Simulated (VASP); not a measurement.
# Dynamics of NiGe at finite temperature, part 2 of 3

Wanted: temperature, pressure and structure of NiGe along a short trajectory. The start is a cell from a database of measured crystal structures.

VASP 6.6.1; PBE, spin-polarised from a ferromagnetic start; plane waves and PAW (Ge, Ni).

Still holding for the runs below: The magnetic state follows from one typed start and may not be the lowest.

So far. Step 2 (Relax the host): The run ended after 7 ionic steps, 0.043 eV below its first step, once forces and stress met EDIFFG = -0.02.

### Step 3. Molecular dynamics

System of this step: NiGe. The structure is orthorhombic, space group Pnma (No. 62). The conventional cell has a = 5.463 Å, b = 3.427 Å, c = 5.876 Å, α = 90.00°, β = 90.00°, γ = 90.00°. Ge has 6 Ni at 2.36 to 2.53 Å nearest. Nearest to Ni lie 6 Ge at 2.36 to 2.53 Å. Farther neighbours are not listed.

Few k-points, a looser threshold and, at fixed cell, a modest cutoff make many steps affordable, at some cost in the accuracy of forces and more in that of pressure. The electronic smearing is set to the highest ionic temperature of the stage, and to no less than 300 K.

File INCAR:

```
SYSTEM = NiGe
PREC = Normal
ENCUT = 230
EDIFF = 1E-04
NELM = 120
ISMEAR = -1
SIGMA = 0.0431
LREAL = Auto
ALGO = Fast
GGA = PE
NBANDS = 136
ISPIN = 2
MAGMOM = 0 0 0 0 0 0 0 0 0 0 0 0 0 0 0 0 1 1 1 1 1 1 1 1 1 1 1 1 1 1 1 1
LASPH = .TRUE.
LMAXMIX = 4
LWAVE = .FALSE.
LCHARG = .FALSE.
KPAR = 4
IBRION = 0
NSW = 210
POTIM = 2
TEBEG = 500
TEEND = 500
ISYM = 0
ISIF = 2
NELMIN = 4
MAXMIX = 40
NBLOCK = 1
RANDOM_SEED = 13880 0 0
NWRITE = 1
MDALGO = 2
SMASS = 1
```

File POSCAR:

```
NiGe
1.0
   -5.4626388279      3.4274225593      5.8759914552
    5.4626388279     -3.4274225593      5.8759914552
    5.4626388279      3.4274225593     -5.8759914552
Ge Ni
16 16
Direct
    0.8325871732      0.6127679348      0.5301807615
    0.3325871732      0.1127679348      0.5301807615
    0.3325871732      0.6127679348      0.0301807616
    0.8325871732      0.1127679347      0.0301807615
    0.1674128268      0.3872320653      0.4698192384
    0.6674128268      0.8872320652      0.4698192384
    0.6674128268      0.3872320653      0.9698192384
    0.1674128268      0.8872320652      0.9698192384
    0.3325871732      0.3024064116      0.2198192384
    0.8325871732      0.8024064117      0.2198192384
    0.8325871732      0.3024064116      0.7198192384
    0.3325871732      0.8024064117      0.7198192384
    0.6674128268      0.6975935884      0.7801807615
    0.1674128268      0.1975935884      0.7801807615
    0.1674128268      0.6975935884      0.2801807615
    0.6674128268      0.1975935884      0.2801807615
    0.5302781731      0.4025438652      0.6222656920
    0.0302781732      0.9025438652      0.6222656920
    0.0302781732      0.4025438652      0.1222656920
    0.5302781732      0.9025438652      0.1222656920
    0.4697218268      0.5974561348      0.3777343080
    0.9697218269      0.0974561349      0.3777343080
    0.9697218268      0.5974561348      0.8777343080
    0.4697218268      0.0974561349      0.8777343080
    0.5302781731      0.4080124812      0.1277343080
    0.0302781731      0.9080124812      0.1277343080
    0.0302781731      0.4080124812      0.6277343080
    0.5302781731      0.9080124812      0.6277343080
    0.4697218268      0.5919875188      0.8722656920
    0.9697218268      0.0919875189      0.8722656920
    0.9697218268      0.5919875188      0.3722656920
    0.4697218268      0.0919875189      0.3722656920
```

File KPOINTS:

```
Automatic mesh
0
Gamma
2 2 2
0 0 0
```

The projector-augmented-wave data sets are Ge and Ni (PBE family, release 64).

Started as:

```
> mpirun -np 4 vasp_std
```

What it wrote:

```text
[banner, memory and clock lines left out]
running    4 mpi-ranks, on    1 nodes
 distrk:  each k-point on    1 cores,    4 groups
 distr:  one band on    1 cores,    1 groups

 POSCAR found type information on POSCAR GeNi
 POSCAR found :  2 types and      32 ions
 LDA part: xc-table for (Slater+PW92), standard interpolation
 POSCAR, INCAR and KPOINTS ok, starting setup
 FFT: planning ... GRIDC
 FFT: planning ... GRID_SOFT
 FFT: planning ... GRID
 WAVECAR not read
 prediction of wavefunctions initialized - no I/O
 entering main loop
       N       E                     dE             d eps       ncg     rms          rms(c)
DAV:   1     0.102514466944E+04    0.10251E+04   -0.55874E+04  4352   0.933E+02
DAV:   2    -0.815420634985E+02   -0.11067E+04   -0.10561E+04  4368   0.272E+02
DAV:   3    -0.182246150930E+03   -0.10070E+03   -0.95123E+02  4760   0.910E+01
DAV:   4    -0.186720692170E+03   -0.44745E+01   -0.43915E+01  5120   0.181E+01
DAV:   5    -0.186847970372E+03   -0.12728E+00   -0.12675E+00  5184   0.295E+00    0.475E+01
RMM:   6    -0.217670846508E+03   -0.30823E+02   -0.54242E+02  4356   0.877E+01    0.599E+01
RMM:   7    -0.168434002767E+03    0.49237E+02   -0.14925E+02  4352   0.491E+01    0.776E+00
RMM:   8    -0.168125015487E+03    0.30899E+00   -0.82665E+00  4352   0.799E+00    0.558E+00
RMM:   9    -0.168037477811E+03    0.87538E-01   -0.15727E+00  4352   0.485E+00    0.203E+00
RMM:  10    -0.168078488362E+03   -0.41011E-01   -0.30228E-01  4352   0.169E+00    0.211E+00
RMM:  11    -0.168046908679E+03    0.31580E-01   -0.11986E-01  4352   0.132E+00    0.888E-01
RMM:  12    -0.168048463193E+03   -0.15545E-02   -0.18257E-02  4403   0.411E-01    0.407E-01
RMM:  13    -0.168049250845E+03   -0.78765E-03   -0.77808E-03  4357   0.289E-01    0.408E-01
RMM:  14    -0.168048504118E+03    0.74673E-03   -0.40284E-03  4362   0.211E-01    0.185E-01
RMM:  15    -0.168048560598E+03   -0.56480E-04   -0.12175E-03  4237   0.111E-01    0.942E-02
RMM:  16    -0.168048528445E+03    0.32153E-04   -0.40345E-04  3207   0.601E-02
      1 T=   500. E= -.16604493E+03 F= -.16804853E+03 E0= -.16801833E+03  EK= 0.20036E+01 SP= 0.00E+00 SK= 0.00E+00 mag=      0.002
 bond charge predicted
       N       E                     dE             d eps       ncg     rms          rms(c)
DAV:   1    -0.168034946642E+03    0.13614E-01   -0.67428E+00  4576   0.676E+00    0.335E-01
RMM:   2    -0.168039240313E+03   -0.42937E-02   -0.47895E-02  4352   0.806E-01    0.382E-01
RMM:   3    -0.168039018100E+03    0.22221E-03   -0.96129E-03  4352   0.348E-01    0.211E-01
RMM:   4    -0.168038649877E+03    0.36822E-03   -0.17442E-03  4396   0.134E-01    0.880E-02
RMM:   5    -0.168038858189E+03   -0.20831E-03   -0.11243E-03  4230   0.114E-01    0.176E-01
RMM:   6    -0.168038581422E+03    0.27677E-03   -0.57374E-04  3721   0.938E-02    0.198E-02
RMM:   7    -0.168038593261E+03   -0.11838E-04   -0.98338E-05  2519   0.259E-02
      2 T=   498. E= -.16604505E+03 F= -.16803859E+03 E0= -.16800821E+03  EK= 0.19935E+01 SP= 0.22E-06 SK= 0.12E-10 mag=      0.000
[... from here on, the cycles between the ionic steps are left out ...]
      4 T=   477. E= -.16604493E+03 F= -.16795739E+03 E0= -.16792648E+03  EK= 0.19127E+01 SP= -.24E-03 SK= 0.66E-05 mag=      0.002
      7 T=   412. E= -.16604440E+03 F= -.16769263E+03 E0= -.16766061E+03  EK= 0.16520E+01 SP= -.43E-02 SK= 0.49E-03 mag=     -0.001
     10 T=   319. E= -.16604361E+03 F= -.16730711E+03 E0= -.16727384E+03  EK= 0.12796E+01 SP= -.21E-01 SK= 0.53E-02 mag=     -0.000
     13 T=   222. E= -.16604299E+03 F= -.16689412E+03 E0= -.16685971E+03  EK= 0.89037E+00 SP= -.65E-01 SK= 0.26E-01 mag=      0.000
     16 T=   147. E= -.16604249E+03 F= -.16656216E+03 E0= -.16652682E+03  EK= 0.58893E+00 SP= -.15E+00 SK= 0.80E-01 mag=      0.000
     19 T=   114. E= -.16604225E+03 F= -.16639546E+03 E0= -.16635944E+03  EK= 0.45632E+00 SP= -.28E+00 SK= 0.18E+00 mag=     -0.000
     22 T=   131. E= -.16604234E+03 F= -.16641808E+03 E0= -.16638162E+03  EK= 0.52414E+00 SP= -.48E+00 SK= 0.33E+00 mag=      0.000
     25 T=   191. E= -.16604270E+03 F= -.16658214E+03 E0= -.16654539E+03  EK= 0.76557E+00 SP= -.72E+00 SK= 0.49E+00 mag=      0.000
     28 T=   277. E= -.16604316E+03 F= -.16679163E+03 E0= -.16675468E+03  EK= 0.11101E+01 SP= -.10E+01 SK= 0.65E+00 mag=     -0.000
     31 T=   366. E= -.16604366E+03 F= -.16694179E+03 E0= -.16690476E+03  EK= 0.14681E+01 SP= -.13E+01 SK= 0.76E+00 mag=     -0.000
     34 T=   439. E= -.16604399E+03 F= -.16695633E+03 E0= -.16691944E+03  EK= 0.17598E+01 SP= -.17E+01 SK= 0.83E+00 mag=      0.000
     37 T=   484. E= -.16604389E+03 F= -.16680914E+03 E0= -.16677258E+03  EK= 0.19391E+01 SP= -.20E+01 SK= 0.85E+00 mag=     -0.000
     40 T=   501. E= -.16604352E+03 F= -.16652617E+03 E0= -.16648993E+03  EK= 0.20067E+01 SP= -.24E+01 SK= 0.85E+00 mag=     -0.000
     43 T=   501. E= -.16604299E+03 F= -.16616966E+03 E0= -.16613348E+03  EK= 0.20059E+01 SP= -.27E+01 SK= 0.85E+00 mag=      0.000
     46 T=   501. E= -.16604252E+03 F= -.16581842E+03 E0= -.16578198E+03  EK= 0.20090E+01 SP= -.31E+01 SK= 0.85E+00 mag=     -0.000
     49 T=   521. E= -.16604234E+03 F= -.16553772E+03 E0= -.16550082E+03  EK= 0.20881E+01 SP= -.34E+01 SK= 0.85E+00 mag=      0.000
     52 T=   569. E= -.16604240E+03 F= -.16534875E+03 E0= -.16531134E+03  EK= 0.22785E+01 SP= -.38E+01 SK= 0.82E+00 mag=     -0.000
     55 T=   642. E= -.16604279E+03 F= -.16523489E+03 E0= -.16519689E+03  EK= 0.25735E+01 SP= -.41E+01 SK= 0.75E+00 mag=      0.000
     58 T=   730. E= -.16604322E+03 F= -.16515092E+03 E0= -.16511208E+03  EK= 0.29251E+01 SP= -.44E+01 SK= 0.63E+00 mag=     -0.000
     61 T=   811. E= -.16604374E+03 F= -.16503747E+03 E0= -.16499747E+03  EK= 0.32499E+01 SP= -.47E+01 SK= 0.47E+00 mag=      0.000
     64 T=   862. E= -.16604412E+03 F= -.16484254E+03 E0= -.16480114E+03  EK= 0.34558E+01 SP= -.50E+01 SK= 0.31E+00 mag=      0.000
     67 T=   867. E= -.16604420E+03 F= -.16453678E+03 E0= -.16449422E+03  EK= 0.34736E+01 SP= -.52E+01 SK= 0.17E+00 mag=     -0.000
     70 T=   822. E= -.16604339E+03 F= -.16413058E+03 E0= -.16408770E+03  EK= 0.32938E+01 SP= -.53E+01 SK= 0.79E-01 mag=      0.000
     73 T=   745. E= -.16604225E+03 F= -.16368773E+03 E0= -.16364510E+03  EK= 0.29870E+01 SP= -.54E+01 SK= 0.29E-01 mag=     -0.000
     76 T=   667. E= -.16604112E+03 F= -.16330323E+03 E0= -.16326073E+03  EK= 0.26737E+01 SP= -.54E+01 SK= 0.84E-02 mag=      0.000
     79 T=   614. E= -.16604006E+03 F= -.16305652E+03 E0= -.16301386E+03  EK= 0.24593E+01 SP= -.54E+01 SK= 0.15E-02 mag=      0.000
     82 T=   605. E= -.16603923E+03 F= -.16301289E+03 E0= -.16297014E+03  EK= 0.24249E+01 SP= -.55E+01 SK= 0.38E-05 mag=      0.000
     85 T=   650. E= -.16603885E+03 F= -.16320486E+03 E0= -.16316257E+03  EK= 0.26054E+01 SP= -.54E+01 SK= 0.24E-02 mag=     -0.000
     88 T=   737. E= -.16603904E+03 F= -.16359897E+03 E0= -.16355777E+03  EK= 0.29546E+01 SP= -.54E+01 SK= 0.15E-01 mag=      0.000
     91 T=   833. E= -.16603944E+03 F= -.16409029E+03 E0= -.16405044E+03  EK= 0.33391E+01 SP= -.53E+01 SK= 0.54E-01 mag=     -0.000
     94 T=   897. E= -.16603918E+03 F= -.16454744E+03 E0= -.16450864E+03  EK= 0.35941E+01 SP= -.52E+01 SK= 0.14E+00 mag=     -0.000
     97 T=   901. E= -.16603776E+03 F= -.16487769E+03 E0= -.16483935E+03  EK= 0.36113E+01 SP= -.51E+01 SK= 0.28E+00 mag=     -0.000
    100 T=   847. E= -.16603612E+03 F= -.16506587E+03 E0= -.16502740E+03  EK= 0.33936E+01 SP= -.48E+01 SK= 0.46E+00 mag=      0.000
    103 T=   756. E= -.16603437E+03 F= -.16515300E+03 E0= -.16511409E+03  EK= 0.30287E+01 SP= -.45E+01 SK= 0.63E+00 mag=      0.000
    106 T=   655. E= -.16603323E+03 F= -.16519821E+03 E0= -.16515898E+03  EK= 0.26237E+01 SP= -.42E+01 SK= 0.76E+00 mag=     -0.000
    109 T=   564. E= -.16603241E+03 F= -.16524957E+03 E0= -.16521046E+03  EK= 0.22589E+01 SP= -.39E+01 SK= 0.83E+00 mag=      0.000
    112 T=   495. E= -.16603193E+03 F= -.16534640E+03 E0= -.16530790E+03  EK= 0.19841E+01 SP= -.35E+01 SK= 0.85E+00 mag=     -0.000
    115 T=   455. E= -.16603178E+03 F= -.16551810E+03 E0= -.16548049E+03  EK= 0.18226E+01 SP= -.32E+01 SK= 0.84E+00 mag=      0.000
    118 T=   441. E= -.16603165E+03 F= -.16577274E+03 E0= -.16573608E+03  EK= 0.17683E+01 SP= -.28E+01 SK= 0.80E+00 mag=      0.000
    121 T=   446. E= -.16603160E+03 F= -.16608895E+03 E0= -.16605321E+03  EK= 0.17853E+01 SP= -.25E+01 SK= 0.76E+00 mag=     -0.000
    124 T=   455. E= -.16603154E+03 F= -.16642272E+03 E0= -.16638789E+03  EK= 0.18216E+01 SP= -.22E+01 SK= 0.73E+00 mag=     -0.000
    127 T=   456. E= -.16603123E+03 F= -.16672267E+03 E0= -.16668872E+03  EK= 0.18264E+01 SP= -.18E+01 SK= 0.70E+00 mag=      0.000
    130 T=   441. E= -.16603084E+03 F= -.16694846E+03 E0= -.16691527E+03  EK= 0.17672E+01 SP= -.15E+01 SK= 0.67E+00 mag=     -0.000
    133 T=   409. E= -.16603023E+03 F= -.16708207E+03 E0= -.16704935E+03  EK= 0.16384E+01 SP= -.12E+01 SK= 0.62E+00 mag=      0.000
    136 T=   364. E= -.16602979E+03 F= -.16713159E+03 E0= -.16709889E+03  EK= 0.14599E+01 SP= -.92E+00 SK= 0.56E+00 mag=      0.000
    139 T=   316. E= -.16602939E+03 F= -.16712556E+03 E0= -.16709243E+03  EK= 0.12671E+01 SP= -.64E+00 SK= 0.47E+00 mag=     -0.000
    142 T=   274. E= -.16602905E+03 F= -.16710097E+03 E0= -.16706726E+03  EK= 0.10968E+01 SP= -.39E+00 SK= 0.37E+00 mag=      0.000
    145 T=   244. E= -.16602890E+03 F= -.16709134E+03 E0= -.16705725E+03  EK= 0.97645E+00 SP= -.18E+00 SK= 0.26E+00 mag=      0.000
    148 T=   229. E= -.16602886E+03 F= -.16711631E+03 E0= -.16708227E+03  EK= 0.91789E+00 SP= -.64E-03 SK= 0.17E+00 mag=     -0.000
    151 T=   228. E= -.16602893E+03 F= -.16717465E+03 E0= -.16714110E+03  EK= 0.91332E+00 SP= 0.14E+00 SK= 0.95E-01 mag=      0.000
    154 T=   235. E= -.16602897E+03 F= -.16724842E+03 E0= -.16721562E+03  EK= 0.94165E+00 SP= 0.24E+00 SK= 0.42E-01 mag=     -0.000
    157 T=   244. E= -.16602897E+03 F= -.16731213E+03 E0= -.16728011E+03  EK= 0.97688E+00 SP= 0.30E+00 SK= 0.11E-01 mag=      0.000
    160 T=   249. E= -.16602892E+03 F= -.16734327E+03 E0= -.16731187E+03  EK= 0.99727E+00 SP= 0.32E+00 SK= 0.81E-04 mag=      0.000
    163 T=   247. E= -.16602875E+03 F= -.16732917E+03 E0= -.16729811E+03  EK= 0.99076E+00 SP= 0.30E+00 SK= 0.76E-02 mag=     -0.000
    166 T=   239. E= -.16602860E+03 F= -.16727131E+03 E0= -.16724034E+03  EK= 0.95838E+00 SP= 0.25E+00 SK= 0.34E-01 mag=      0.000
    169 T=   228. E= -.16602835E+03 F= -.16718398E+03 E0= -.16715296E+03  EK= 0.91345E+00 SP= 0.16E+00 SK= 0.82E-01 mag=     -0.000
    172 T=   219. E= -.16602805E+03 F= -.16709048E+03 E0= -.16705938E+03  EK= 0.87825E+00 SP= 0.30E-01 SK= 0.15E+00 mag=     -0.000
    175 T=   219. E= -.16602789E+03 F= -.16701638E+03 E0= -.16698529E+03  EK= 0.87904E+00 SP= -.14E+00 SK= 0.25E+00 mag=      0.000
    178 T=   234. E= -.16602772E+03 F= -.16697827E+03 E0= -.16694731E+03  EK= 0.93672E+00 SP= -.35E+00 SK= 0.37E+00 mag=     -0.000
    181 T=   264. E= -.16602769E+03 F= -.16697616E+03 E0= -.16694536E+03  EK= 0.10591E+01 SP= -.60E+00 SK= 0.49E+00 mag=      0.000
    184 T=   309. E= -.16602771E+03 F= -.16699213E+03 E0= -.16696146E+03  EK= 0.12382E+01 SP= -.89E+00 SK= 0.62E+00 mag=     -0.000
    187 T=   363. E= -.16602774E+03 F= -.16699746E+03 E0= -.16696674E+03  EK= 0.14538E+01 SP= -.12E+01 SK= 0.72E+00 mag=      0.000
    190 T=   419. E= -.16602784E+03 F= -.16696088E+03 E0= -.16692985E+03  EK= 0.16777E+01 SP= -.15E+01 SK= 0.79E+00 mag=     -0.000
    193 T=   470. E= -.16602786E+03 F= -.16685736E+03 E0= -.16682577E+03  EK= 0.18814E+01 SP= -.19E+01 SK= 0.83E+00 mag=     -0.000
    196 T=   509. E= -.16602786E+03 F= -.16667125E+03 E0= -.16663901E+03  EK= 0.20383E+01 SP= -.22E+01 SK= 0.83E+00 mag=     -0.000
    199 T=   532. E= -.16602780E+03 F= -.16640257E+03 E0= -.16636978E+03  EK= 0.21335E+01 SP= -.26E+01 SK= 0.82E+00 mag=     -0.000
    202 T=   543. E= -.16602740E+03 F= -.16607293E+03 E0= -.16603962E+03  EK= 0.21747E+01 SP= -.29E+01 SK= 0.79E+00 mag=     -0.000
    205 T=   547. E= -.16602703E+03 F= -.16572316E+03 E0= -.16568924E+03  EK= 0.21933E+01 SP= -.33E+01 SK= 0.76E+00 mag=     -0.000
    208 T=   558. E= -.16602654E+03 F= -.16539993E+03 E0= -.16536557E+03  EK= 0.22351E+01 SP= -.36E+01 SK= 0.73E+00 mag=      0.000
    209 T=   565. E= -.16602640E+03 F= -.16530549E+03 E0= -.16527106E+03  EK= 0.22623E+01 SP= -.37E+01 SK= 0.71E+00 mag=      0.000
 bond charge predicted
 prediction of wavefunctions
       N       E                     dE             d eps       ncg     rms          rms(c)
DAV:   1    -0.165219351366E+03    0.86135E-01   -0.28190E-03  3840   0.106E+00    0.156E-02
RMM:   2    -0.165219417870E+03   -0.66504E-04   -0.66016E-04  3854   0.825E-02    0.182E-02
RMM:   3    -0.165219427893E+03   -0.10023E-04   -0.10379E-04  2468   0.296E-02    0.107E-02
RMM:   4    -0.165219429843E+03   -0.19499E-05   -0.20482E-05  2148   0.144E-02
    210 T=   574. E= -.16602624E+03 F= -.16521943E+03 E0= -.16518493E+03  EK= 0.22985E+01 SP= -.38E+01 SK= 0.70E+00 mag=     -0.000
Information: wavefunction orthogonal band  136  0.8966
 bond charge predicted
 prediction of wavefunctions
 wavefunctions rotated
```

The job ended after 1.9 h (4 MPI ranks of Intel Xeon Platinum 8259CL at 2.50GHz (Skylake/Cascade Lake), shared host; peak memory 2.6 GiB; 7.5 h of CPU time).

(Part 2 of 3 ends here.)

[Lines on the potential files, build, host, timing and source positions are cut from VASP's logs without a mark.]

[Logs are printed without paths, hosts, clocks, repeated set-up lines and the standing remarks that a program may print on its own settings, such as how far it seeks lower states.]

[Hosts, paths, dates, database ids (printed as entryN), source tags and the programs' standing remarks are cut or masked in the printed files.]

[Runs that stopped without an error message from VASP are left out.]
